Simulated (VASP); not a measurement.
Set up this calculation in VASP 6.6.1, as the native input.

```
Task                   : single point
Functional             : PBEsol
Potentials or basis    : VASP PAW PBE potentials, release 64 (Mo_sv, Os)
Cutoff                 : 520 eV
k mesh                 : 8 × 8 × 5
Occupations            : fermi-dirac, width 0.05 eV
Spin                   : no spin polarisation
Dipole correction      : no
Further INCAR settings : ALGO = Normal; EDIFF = 1e-06; NBANDS = 18
```

The structure of MoOs lies in POSCAR:

```
MoOs
1.0
    2.7482946372      0.0000000000      0.0000000000
   -1.3741473186      2.3800929729      0.0000000000
    0.0000000000      0.0000000000      4.4528405869
Mo Os
1 1
Direct
    0.6666666667      0.3333333333      0.5000000000
    0.3333333333      0.6666666667      0.0000000000
```

The input as run:

INCAR

```
PREC = Accurate ; ENCUT = 520
EDIFF = 1E-6 ; ISMEAR = -1
SIGMA = 0.05 ; LREAL = False
LASPH = True ; NELM = 60
ALGO = Normal ; ISIF = 2
LWAVE = False ; LCHARG = False
GGA = PS ; NBANDS = 18
```

KPOINTS

```
Automatic mesh
0
Gamma
  8 8 5
```

Potentials or basis: VASP PAW PBE potentials, release 64 (Mo_sv, Os).

The run is started by

```bash
$ cat potpaw_PBE.64/Mo_sv/POTCAR potpaw_PBE.64/Os/POTCAR > POTCAR
$ mpirun -np 1 vasp_std > vasp.out
```

It gave:

```
Pressure               : 0.5 GPa
Band gap on the k mesh : zero (bands 11 and 12 overlap by 2.63 eV)
```

Caveat: the stress differs along the axes, from -3 to 2 GPa; the PAW data sets were made with another functional, which shifts forces and pressure a little; spin-orbit coupling is left out, which moves the levels of the heavy elements.

Run time: 28 s on 1 thread of AMD EPYC 7R13, on a shared host, peak memory 0.12 GiB.
